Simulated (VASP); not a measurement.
# TaRu (Pm-3m) in VASP: further runs

The runs below take TaRu through single point, relaxation of cell and atoms, with PBEsol.

All numbers are computed with VASP 6.6.1; they aren't measurements. Logs are shortened: lines on timing, memory, paths and dates and some standing lists are left out, and cuts for length are marked.

### Step 1. The cell of the first run

It takes space group Pm-3m (No. 221, cubic). The conventional cell has a = 3.047 Å, b = 3.047 Å, c = 3.047 Å, α = 90.00°, β = 90.00°, γ = 90.00°. Within 3.5 Å of Ta (site symmetry m-3m) lie 8 Ru at 2.64 Å and 6 Ta at 3.05 Å. Ru (site symmetry m-3m) has 8 Ta at 2.64 Å and 6 Ru at 3.05 Å within 3.5 Å.

### Step 2. Single point, PBEsol

INCAR reads:

```
SYSTEM = TaRu
PREC = Accurate ; ENCUT = 520
EDIFF = 1E-7 ; ISMEAR = -1
SIGMA = 0.1 ; LREAL = .FALSE.
LASPH = .TRUE. ; NELM = 60
ALGO = Normal ; ISIF = 2
LWAVE = .FALSE. ; LCHARG = .FALSE.
GGA = PS ; NBANDS = 20
```

KPOINTS reads:

```
regular mesh
0
G
  14 14 14
  0 0 0
```

POSCAR reads:

```
TaRu
1.0
    3.0466375920      0.0000000000      0.0000000000
    0.0000000000      3.0466375920      0.0000000000
    0.0000000000      0.0000000000      3.0466375920
Ta Ru
1 1
Direct
    0.5000000000      0.5000000000      0.5000000000
    0.0000000000      0.0000000000      0.0000000000
```

Potentials or basis: VASP PAW PBE potentials, release 64 (Ta_pv, Ru_pv).

Started as:

```console
cat potpaw_PBE.64/Ta_pv/POTCAR potpaw_PBE.64/Ru_pv/POTCAR > POTCAR
mpirun -np 1 vasp_std > vasp.out
```

OUTCAR:

```text
SYSTEM = TaRu
   PREC = Accurate
   ENCUT = 520
   EDIFF = 1E-7
   ISMEAR = -1
   LREAL = .FALSE.
   LASPH = .TRUE.
   NELM = 60
   ISIF = 2
   GGA = PS

 ion  position               nearest neighbor table
   1  0.500  0.500  0.500-   2 2.64   2 2.64   2 2.64   2 2.64   2 2.64   2 2.64   2 2.64   2 2.64

   2  0.000  0.000  0.000-   1 2.64   1 2.64   1 2.64   1 2.64   1 2.64   1 2.64   1 2.64   1 2.64

  LATTYP: Found a simple cubic cell.
 ALAT       =     3.0466375920

  Lattice vectors:

 A1 = (   3.0466375920,   0.0000000000,   0.0000000000)
 A2 = (   0.0000000000,   3.0466375920,   0.0000000000)
 A3 = (   0.0000000000,   0.0000000000,   3.0466375920)

Analysis of symmetry for initial positions (statically):
=====================================================================
 Subroutine PRICEL returns:
 Original cell was already a primitive cell.

 Routine SETGRP: Setting up the symmetry group for a
 simple cubic supercell.

 Subroutine GETGRP returns: Found 48 space group operations
 (whereof 48 operations were pure point group operations)
 out of a pool of 48 trial point group operations.

The static configuration has the point symmetry O_h .

Analysis of symmetry for dynamics (positions and initial velocities):
=====================================================================
 Subroutine PRICEL returns:
 Original cell was already a primitive cell.

 Routine SETGRP: Setting up the symmetry group for a
 simple cubic supercell.

 Subroutine GETGRP returns: Found 48 space group operations
 (whereof 48 operations were pure point group operations)
 out of a pool of 48 trial point group operations.

The dynamic configuration has the point symmetry O_h .

 Subroutine INISYM returns: Found 48 space group operations
 (whereof 48 operations are pure point group operations),
 and found     1 'primitive' translations

----------------------------------------------------------------------------------------

                                     Primitive cell

  volume of cell :      28.2789

  direct lattice vectors                    reciprocal lattice vectors
     3.046637592  0.000000000  0.000000000     0.328230703  0.000000000  0.000000000
     0.000000000  3.046637592  0.000000000     0.000000000  0.328230703  0.000000000
     0.000000000  0.000000000  3.046637592     0.000000000  0.000000000  0.328230703

  length of vectors
[... 72 lines left out ...]
 SYSTEM =  TaRu
   PREC   = accura    normal or accurate (medium, high low for compatibility)
   ISTART =      0    job   : 0-new  1-cont  2-samecut
   ICHARG =      2    charge: 1-file 2-atom 10-const
   ISPIN  =      1    spin polarized calculation?
   LNONCOLLINEAR =      F non collinear calculations
   LSORBIT =      F    spin-orbit coupling
   LASPH  =      T    aspherical Exc in radial PAW
   ENCUT  =  520.0 eV  38.22 Ry    6.18 a.u.   5.66  5.66  5.66*2*pi/ulx,y,z
   NELM   =     60;   NELMIN=  2; NELMDL= -5     # of ELM steps
   EDIFF  = 0.1E-06   stopping-criterion for ELM
   LREAL  =      F    real-space projection
   EDIFFG = 0.1E-05   stopping-criterion for IOM
   NSW    =      0    number of steps for IOM
   IBRION =     -1    ionic relax: 0-MD 1-quasi-New 2-CG
   NFREE  =      0    steps in history (QN), initial steepest desc. (CG)
   ISIF   =      2    stress and relaxation
   ISYM   =      2    0-nonsym 1-usesym 2-fastsym
   POTIM  = 0.5000    time-step for ionic-motion
   TEBEG  =    0.0;   TEEND  =   0.0 temperature during run
   PSTRESS=    0.0 pullay stress
   NELECT =      25.0000    total number of electrons
   NUPDOWN=      -1.0000    fix difference up-down
   EMIN   =  10.00;   EMAX   =-10.00  energy-range for DOS
   EFERMI =   0.00;   METHOD = LEGACY
   ISMEAR =    -1;   SIGMA  =   0.10  broadening in eV -4-tet -1-fermi 0-gaus
   EFERMI_NEDOS =   21; number of points for ismear=-14 and -15
   IALGO  =     38    algorithm
   IMIX   =      4    mixing-type and parameters
     AMIX     =   0.40;   BMIX     =  1.00
     AMIX_MAG =   1.60;   BMIX_MAG =  1.00
  volume/ion in A,a.u.               =      14.14        95.42
  Fermi-wavevector in a.u.,A,eV,Ry     =   1.571209  2.969155 33.588684  2.468699
  Thomas-Fermi vector in A             =   2.672827
   LORBIT       =      0    0 simple, 1 ext, 2 COOP (PROOUT), +10 PAW based schemes
   GGA     = PS    functional components
   LHFCALC =     F    Hartree Fock is set to
   AEXX    =    0.0000 exact exchange contribution
   IVDW    =     0    specifies the selected vdW correction
   LEPSILON=     F    determine dielectric tensor
   LRPA    =     F    only Hartree local field effects (RPA)
 non-spin polarized calculation
  energy-cutoff  :      520.00
  volume of cell :       28.28
 maximum number of plane-waves:       780
 NGX is ok and might be reduce to    24
   NGX = 11   NGY = 11   NGZ = 11

 number of electron      25.0000006 magnetization

 Free energy of the ion-electron system (eV)
  ---------------------------------------------------
  ext. energy  EPLUGINS =         0.00000000
  ---------------------------------------------------
  free energy    TOTEN  =       -23.03587169 eV

  energy without entropy =      -22.95572546  energy(sigma->0) =      -22.99579857

 E-fermi :  10.9803     XC(G=0): -14.0344

 val. band max:       10.9646746149   @ k =   0.5000   0.3571   0.0000
 cond. band min:      10.9875061514   @ k =   0.4286   0.2143   0.0000
 fundamental gap:      0.0228315365
 Fermi energy:        10.9803131143

 k-point     1 :       0.0000    0.0000    0.0000
  band No.  band energies     occupation
      1     -32.4136      2.00000
      2     -32.4136      2.00000
      3     -32.4136      2.00000
      4     -23.7470      2.00000
      5     -23.7470      2.00000
      6     -23.7470      2.00000
[... 541 lines left out ...]
     19      21.0758      0.00000
     20      23.2203      0.00000

 [... further k-points ...]
[... 5 lines left out ...]
  --------------------------------------------------------------------------------------
  -------------------------------------------------------------------------------------
  Total        5.3691472      5.3691472      5.3691472     -0.0000000      0.0000000     -0.0000000
  in kB      304.1960011    304.1960011    304.1960011     -0.0000000      0.0000000     -0.0000000
  external PRESSURE =     304.1960011 kB  Pullay stress =       0.0000000 kB

 VOLUME and BASIS-vectors are now :
 -----------------------------------------------------------------------------
  energy-cutoff  :      520.00
  volume of cell :       28.28
      direct lattice vectors                 reciprocal lattice vectors
     3.046637592  0.000000000  0.000000000     0.328230703  0.000000000  0.000000000
     0.000000000  3.046637592  0.000000000     0.000000000  0.328230703  0.000000000
     0.000000000  0.000000000  3.046637592     0.000000000  0.000000000  0.328230703

 POSITION                                       TOTAL-FORCE (eV/Angst)
 -----------------------------------------------------------------------------------
      1.52332      1.52332      1.52332         0.000000      0.000000      0.000000
      0.00000      0.00000      0.00000         0.000000      0.000000      0.000000
 -----------------------------------------------------------------------------------
    total drift:                                0.000000      0.000000     -0.000000

  FREE ENERGIE OF THE ION-ELECTRON SYSTEM (eV)
  ---------------------------------------------------
  free  energy   TOTEN  =       -23.0358716863 eV

  energy  without entropy=      -22.9557254571  energy(sigma->0) =      -22.99579857
```

stdout:

```text
POSCAR found type information on POSCAR TaRu
 POSCAR found :  2 types and       2 ions
 scaLAPACK will be used
 -----------------------------------------------------------------------------
|                                                                             |
|                                                                             |
|     You enforced a specific xc type in the INCAR file but a different       |
|     I HOPE YOU KNOW WHAT YOU ARE DOING!                                     |
|                                                                             |
 -----------------------------------------------------------------------------

 LDA part: xc-table for (Slater+PW92), standard interpolation
 POSCAR, INCAR and KPOINTS ok, starting setup
 FFT: planning ... GRIDC
 FFT: planning ... GRID_SOFT
 FFT: planning ... GRID
 WAVECAR not read
 entering main loop
```

It took 17 s on 1 thread of Intel Xeon 6975P-C (Granite Rapids), shared host; peak memory 0.18 GiB.

What came out:

| Quantity | Value |
| --- | --- |
| Free energy | -23.0359 eV |
| Pressure | 30.4 GPa |
| Band gap on the k mesh | zero (an odd number of electrons rules out a gap without spin polarisation) |

Levels at points of the mesh, in eV from the Fermi level:
```tsv
k point	band 10	band 11	band 12	band 13	band 14	band 15
(0.00, 0.00, 0.00)	-2.79	-2.79	-2.79	1.12	1.12	4.79
(0.50, 0.00, 0.00)	-2.98	-2.73	-2.73	-1.62	-0.13	-0.13
(0.50, 0.50, 0.00)	-4.82	-0.38	0.17	0.87	0.87	1.87
(0.50, 0.50, 0.50)	-3.41	-3.41	-3.41	-0.28	-0.28	5.01
```

Caveat: the cell stands under pressure; the PAW data sets were made with another functional, which shifts forces and pressure a little; spin-orbit coupling is left out, which moves the levels of the heavy elements.

### Step 3. Single point, PBEsol

This run uses another cell than the first one, of 15.49 Å³/atom.

INCAR reads:

```
  ALGO = Normal
  EDIFF = 1E-6
  ENCUT = 520
  GGA = PS
  ISIF = 2
  ISMEAR = -1
  LASPH = T
  LCHARG = F
  LREAL = F
  LWAVE = F
  NBANDS = 20
  NELM = 80
  PREC = Accurate
  SIGMA = 0.1
```

KPOINTS reads:

```
k-points
0
Gamma
  14 14 14
```

POSCAR reads:

```
TaRu
1.0
    3.1408053286      0.0000000000      0.0000000000
    0.0000000000      3.1408053286      0.0000000000
    0.0000000000      0.0000000000      3.1408053286
Ta Ru
1 1
Direct
    0.5000000000      0.5000000000      0.5000000000
    0.0000000000      0.0000000000      0.0000000000
```

Potentials or basis: VASP PAW PBE potentials, release 64 (Ta_pv, Ru_pv).

Started as:

```console
cat potpaw_PBE.64/Ta_pv/POTCAR potpaw_PBE.64/Ru_pv/POTCAR > POTCAR
mpirun -np 1 vasp_std > vasp.out
```

Wall time 18 s (1 thread of Intel Xeon 6975P-C (Granite Rapids), shared host); peak memory 0.19 GiB.

The run converged. Its results:

| Item | Value |
| --- | --- |
| Free energy | -23.2757 eV |
| Pressure | 0.2 GPa |
| Band gap on the k mesh | zero (an odd number of electrons rules out a gap without spin polarisation) |

Levels at points of the mesh, in eV from the Fermi level:
| k point | band 10 | band 11 | band 12 | band 13 | band 14 | band 15 |
| --- | --- | --- | --- | --- | --- | --- |
| (0.00, 0.00, 0.00) | -2.46 | -2.46 | -2.46 | 1.04 | 1.04 | 4.25 |
| (0.50, 0.00, 0.00) | -2.51 | -2.45 | -2.45 | -1.43 | -0.05 | -0.05 |
| (0.50, 0.50, 0.00) | -4.24 | -0.36 | 0.11 | 0.60 | 0.60 | 1.69 |
| (0.50, 0.50, 0.50) | -3.07 | -3.07 | -3.07 | -0.28 | -0.28 | 4.46 |

Caveat: the PAW data sets were made with another functional, which shifts forces and pressure a little; spin-orbit coupling is left out, which moves the levels of the heavy elements.

### Step 4. Relaxation of cell and atoms, PBEsol, target pressure 30 GPa, at which the enthalpy is minimised

This run uses another cell than the first one, of 15.49 Å³/atom.

INCAR reads:

```
SYSTEM = TaRu
ALGO = Normal
EDIFF = 1E-6
EDIFFG = -0.002
ENCUT = 600
GGA = PS
IBRION = 2
ISIF = 3
ISMEAR = -1
LASPH = .True.
LCHARG = .False.
LREAL = .False.
LWAVE = .False.
NELM = 80
NSW = 100
PREC = Accurate
PSTRESS = 300.0
SIGMA = 0.1
```

KPOINTS reads:

```
k-points
0
Gamma
  14 14 14
  0 0 0
```

POSCAR is that of step 3.

Started as:

```console
cat potpaw_PBE.64/Ta_pv/POTCAR potpaw_PBE.64/Ru_pv/POTCAR > POTCAR
mpirun -np 1 vasp_std > vasp.out
```

Wall time 1.8 min (1 thread of Intel Xeon 6975P-C (Granite Rapids), shared host); peak memory 0.23 GiB.

Results (log left out):

```yaml
Free_energy: -23.0442 eV
Relaxed_volume: 14.16 Å³/atom
Relaxed_cell: a = 3.048 Å, b = 3.048 Å, c = 3.048 Å, α = 90.00°, β = 90.00°, γ = 90.00°
Space_group_after_relaxing_to_0.1_Å: Pm-3m (No. 221)
Energy_change_on_relaxing_the_run_minimises_the_enthalpy: +116.1 meV/atom
Ionic_steps: 5
Pressure_after_relaxing: 30.0 GPa
Band_gap_on_the_k_mesh: zero (an odd number of electrons rules out a gap without spin polarisation)
```

The path:
```csv
step,energy change (eV),largest force (eV/Å),pressure (GPa),volume (Å³)
1,0.0000,0.0000,0.18,30.98
2,7.5015,0.0000,316.29,19.77
3,0.1639,0.0000,24.57,28.71
4,0.2081,0.0000,28.17,28.45
5,0.2323,0.0000,30.00,28.31
```

Final structure:
```cif
data_structure
_symmetry_space_group_name_H-M 'P 1'
_symmetry_Int_Tables_number 1
_cell_length_a 3.0478
_cell_length_b 3.0478
_cell_length_c 3.0478
_cell_angle_alpha 90.000
_cell_angle_beta 90.000
_cell_angle_gamma 90.000
_cell_volume 28.31
loop_
_atom_site_label
_atom_site_type_symbol
_atom_site_fract_x
_atom_site_fract_y
_atom_site_fract_z
_atom_site_occupancy
Ta1 Ta 0.50000 0.50000 0.50000 1
Ru1 Ru 0.00000 0.00000 0.00000 1
```

Levels at points of the mesh, in eV from the Fermi level:
```tsv
k point	band 10	band 11	band 12	band 13	band 14	band 15
(0.00, 0.00, 0.00)	-2.79	-2.79	-2.79	1.12	1.12	4.78
(0.50, 0.00, 0.00)	-2.97	-2.73	-2.73	-1.62	-0.13	-0.13
(0.50, 0.50, 0.00)	-4.81	-0.38	0.17	0.86	0.86	1.86
(0.50, 0.50, 0.50)	-3.40	-3.40	-3.40	-0.28	-0.28	5.00
```

Caveat: the cell is relaxed towards a set pressure, so the run minimises the enthalpy, not the energy; the PAW data sets were made with another functional, which shifts forces and pressure a little; spin-orbit coupling is left out, which moves the levels of the heavy elements.

### Step 5. Relaxation of cell and atoms, PBEsol

This run uses another cell than the first one, of 16.19 Å³/atom.

INCAR reads:

```
PREC     = Accurate       # precision mode
ENCUT    = 600            # plane-wave cutoff, eV
EDIFF    = 1E-6           # SCF threshold, eV
ISMEAR   = -1             # smearing method
SIGMA    = 0.1            # smearing width, eV
LREAL    = False          # projectors in reciprocal space
LASPH    = True           # aspherical terms in the spheres
NELM     = 100            # most SCF steps
ALGO     = Normal         # electronic algorithm
ISIF     = 3              # what is computed and relaxed
LWAVE    = False          # write WAVECAR
LCHARG   = False          # write CHGCAR
GGA      = PS             # functional
IBRION   = 2              # ionic algorithm
NSW      = 100            # ionic steps
EDIFFG   = -0.002         # ionic threshold
```

KPOINTS reads:

```
regular mesh
0
Gamma
  14 14 14
```

POSCAR reads:

```
TaRu
1.0
    3.1870000000      0.0000000000      0.0000000000
    0.0000000000      3.1870000000      0.0000000000
    0.0000000000      0.0000000000      3.1870000000
Ta Ru
1 1
Direct
    0.5000000000      0.5000000000      0.5000000000
    0.0000000000      0.0000000000      0.0000000000
```

Started as:

```console
cat potpaw_PBE.64/Ta_pv/POTCAR potpaw_PBE.64/Ru_pv/POTCAR > POTCAR
mpirun -np 1 vasp_std > vasp.out
```

Run time: 2.3 min. Hardware: 1 thread of Intel Xeon 6975P-C (Granite Rapids), shared host; peak memory 0.24 GiB.

The run converged. Its results:

```
Free energy                           : -23.2772 eV
Relaxed volume                        : 15.50 Å³/atom
Relaxed cell                          : a = 3.141 Å, b = 3.141 Å, c = 3.141 Å, α = 90.00°, β = 90.00°, γ = 90.00°
Space group after relaxing (to 0.1 Å) : Pm-3m (No. 221)
Energy gained by relaxing             : 23.7 meV/atom
Ionic steps                           : 7
Pressure after relaxing               : 0.0 GPa
Band gap on the k mesh                : zero (an odd number of electrons rules out a gap without spin polarisation)
```

The path:
```
step  energy change (eV)  largest force (eV/Å)  pressure (GPa)  volume (Å³)
   1              0.0000                0.0000          -10.67        32.37
   2              0.3474                0.0000           40.95        27.58
   3             -0.0473                0.0000           -0.55        31.06
   4             -0.0474                0.0000           -0.05        31.01
   5             -0.0474                0.0000            0.17        30.98
   6             -0.0473                0.0000           -0.37        31.05
   7             -0.0474                0.0000            0.02        31.00
```

Final structure:
```yaml
crystal:
  lattice:
    - [3.14145, 0.00000, 0.00000]
    - [0.00000, 3.14145, 0.00000]
    - [0.00000, 0.00000, 3.14145]
  atoms:
    - { symbol: Ta, position: [0.50000, 0.50000, 0.50000] }
    - { symbol: Ru, position: [0.00000, 0.00000, 0.00000] }
```

Levels at points of the mesh, in eV from the Fermi level:
| k point | band 9 | band 10 | band 11 | band 12 | band 13 | band 14 | band 15 | band 16 |
| --- | --- | --- | --- | --- | --- | --- | --- | --- |
| (0.00, 0.00, 0.00) | -6.17 | -2.46 | -2.46 | -2.46 | 1.04 | 1.04 | 4.25 | 4.25 |
| (0.50, 0.00, 0.00) | -4.06 | -2.51 | -2.45 | -2.45 | -1.43 | -0.05 | -0.05 | 0.88 |
| (0.50, 0.50, 0.00) | -4.24 | -4.24 | -0.36 | 0.11 | 0.60 | 0.60 | 1.69 | 4.55 |
| (0.50, 0.50, 0.50) | -3.86 | -3.07 | -3.07 | -3.07 | -0.28 | -0.28 | 4.45 | 4.45 |

Caveat: the PAW data sets were made with another functional, which shifts forces and pressure a little; spin-orbit coupling is left out, which moves the levels of the heavy elements.

### Step 6. Summary

| task | cell | cutoff (eV) | gap on the mesh (eV) | pressure (GPa) |
| --- | --- | --- | --- | --- |
| single point | a = 3.047 Å, 2 atoms | 520 | none | 30.4 |
| single point | a = 3.141 Å, 2 atoms | 520 | none | 0.2 |
| relaxation of cell and atoms | relaxed to 30 GPa from a = 3.141 Å, 2 atoms | 600 | none | 30.0 |
| relaxation of cell and atoms | relaxed from a = 3.187 Å, 2 atoms | 600 | none | 0.0 |

Alike in all rows: level PBEsol; potentials or basis VASP PAW PBE potentials, release 64 (Ta_pv, Ru_pv); no spin polarisation; k mesh 14 × 14 × 14; smearing fermi-dirac 0.1 eV.

Caveats: the PAW data sets were made with another functional, which shifts forces and pressure a little; spin-orbit coupling is left out, which moves the levels of the heavy elements; the cell stands under pressure (at least some runs); the cell is relaxed towards a set pressure, so the run minimises the enthalpy, not the energy (at least some runs).

Absolute energies hang on the potentials; compare differences alone.

The gap in the log of VASP goes by the Fermi energy; the results here count the filled bands.